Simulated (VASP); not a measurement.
**GaN: single point with PBE**

**Experimental background.**

From “Studying electronic properties in GaN without electrical contacts using γ-γ vs e−-γ Perturbed Angular Correlations”, 2019, pmc:6823545, for a bulk crystal of GaN: band gap 3.503 ± 0.005 eV (direct).

GaN:

```xyz
16
Lattice="0.0000 0.0000 -5.2430 3.2184 -5.5745 0.0000 -6.4369 0.0000 0.0000" Properties=species:S:1:pos:R:3 pbc="T T T"
Ga   -1.6092   -0.9291   -0.0046
Ga    0.0000   -3.7163   -0.0046
Ga   -4.8276   -0.9291   -0.0046
Ga   -3.2184   -3.7163   -0.0046
Ga    0.0000   -1.8582   -2.6261
Ga    1.6092   -4.6454   -2.6261
Ga   -3.2184   -1.8582   -2.6261
Ga   -1.6092   -4.6454   -2.6261
N    -1.6092   -0.9291   -3.2723
N     0.0000   -3.7163   -3.2723
N    -4.8276   -0.9291   -3.2723
N    -3.2184   -3.7163   -3.2723
N     0.0000   -1.8582   -0.6508
N     1.6092   -4.6454   -0.6508
N    -3.2184   -1.8582   -0.6508
N    -1.6092   -4.6454   -0.6508
```

- Program: VASP 6.6.1
- Task: single point
- Functional: PBE
- Potentials or basis: VASP PAW PBE potentials, release 64 (Ga_d, N)
- Cutoff: 520 eV
- k mesh: 3 × 3 × 3
- Occupations: gaussian, width 0.01 eV
- Spin: no spin polarisation
- Dipole correction: no
- Further INCAR settings: LREAL = Auto; ALGO = Normal; EDIFF = 1e-07; NBANDS = 86

The pressure is 0.0 GPa. The band gap on the k mesh is 1.71 eV.

Levels at points of the mesh, in eV from the valence-band top:
| k point | band 68 | band 69 | band 70 | band 71 | band 72 | band 73 | band 74 | band 75 | band 76 | band 77 |
| --- | --- | --- | --- | --- | --- | --- | --- | --- | --- | --- |
| (0.00, 0.00, 0.00) | -0.96 | -0.96 | -0.04 | 0.00 | 0.00 | 1.71 | 4.06 | 4.98 | 4.98 | 4.98 |

Wall time 120 s on 1 thread of Intel(R) Xeon(R) 6975P-C (Granite Rapids), on a shared host, peak memory 0.31 GiB.

Against the measured gap of GaN, 3.503 eV (direct; quoted in “Studying electronic properties in GaN without electrical contacts using γ-γ vs e−-γ Perturbed Angular Correlations”, 2019, pmc:6823545), the calculated 1.71 eV is off by -1.79 eV. So large a miss can be the level of theory's own, or it may mean another phase, state or a wrong row. Spin-orbit coupling on Ga is left out. The value is that of PBE, without temperature or zero-point motion. Semilocal functionals fall short of measured gaps as a rule.
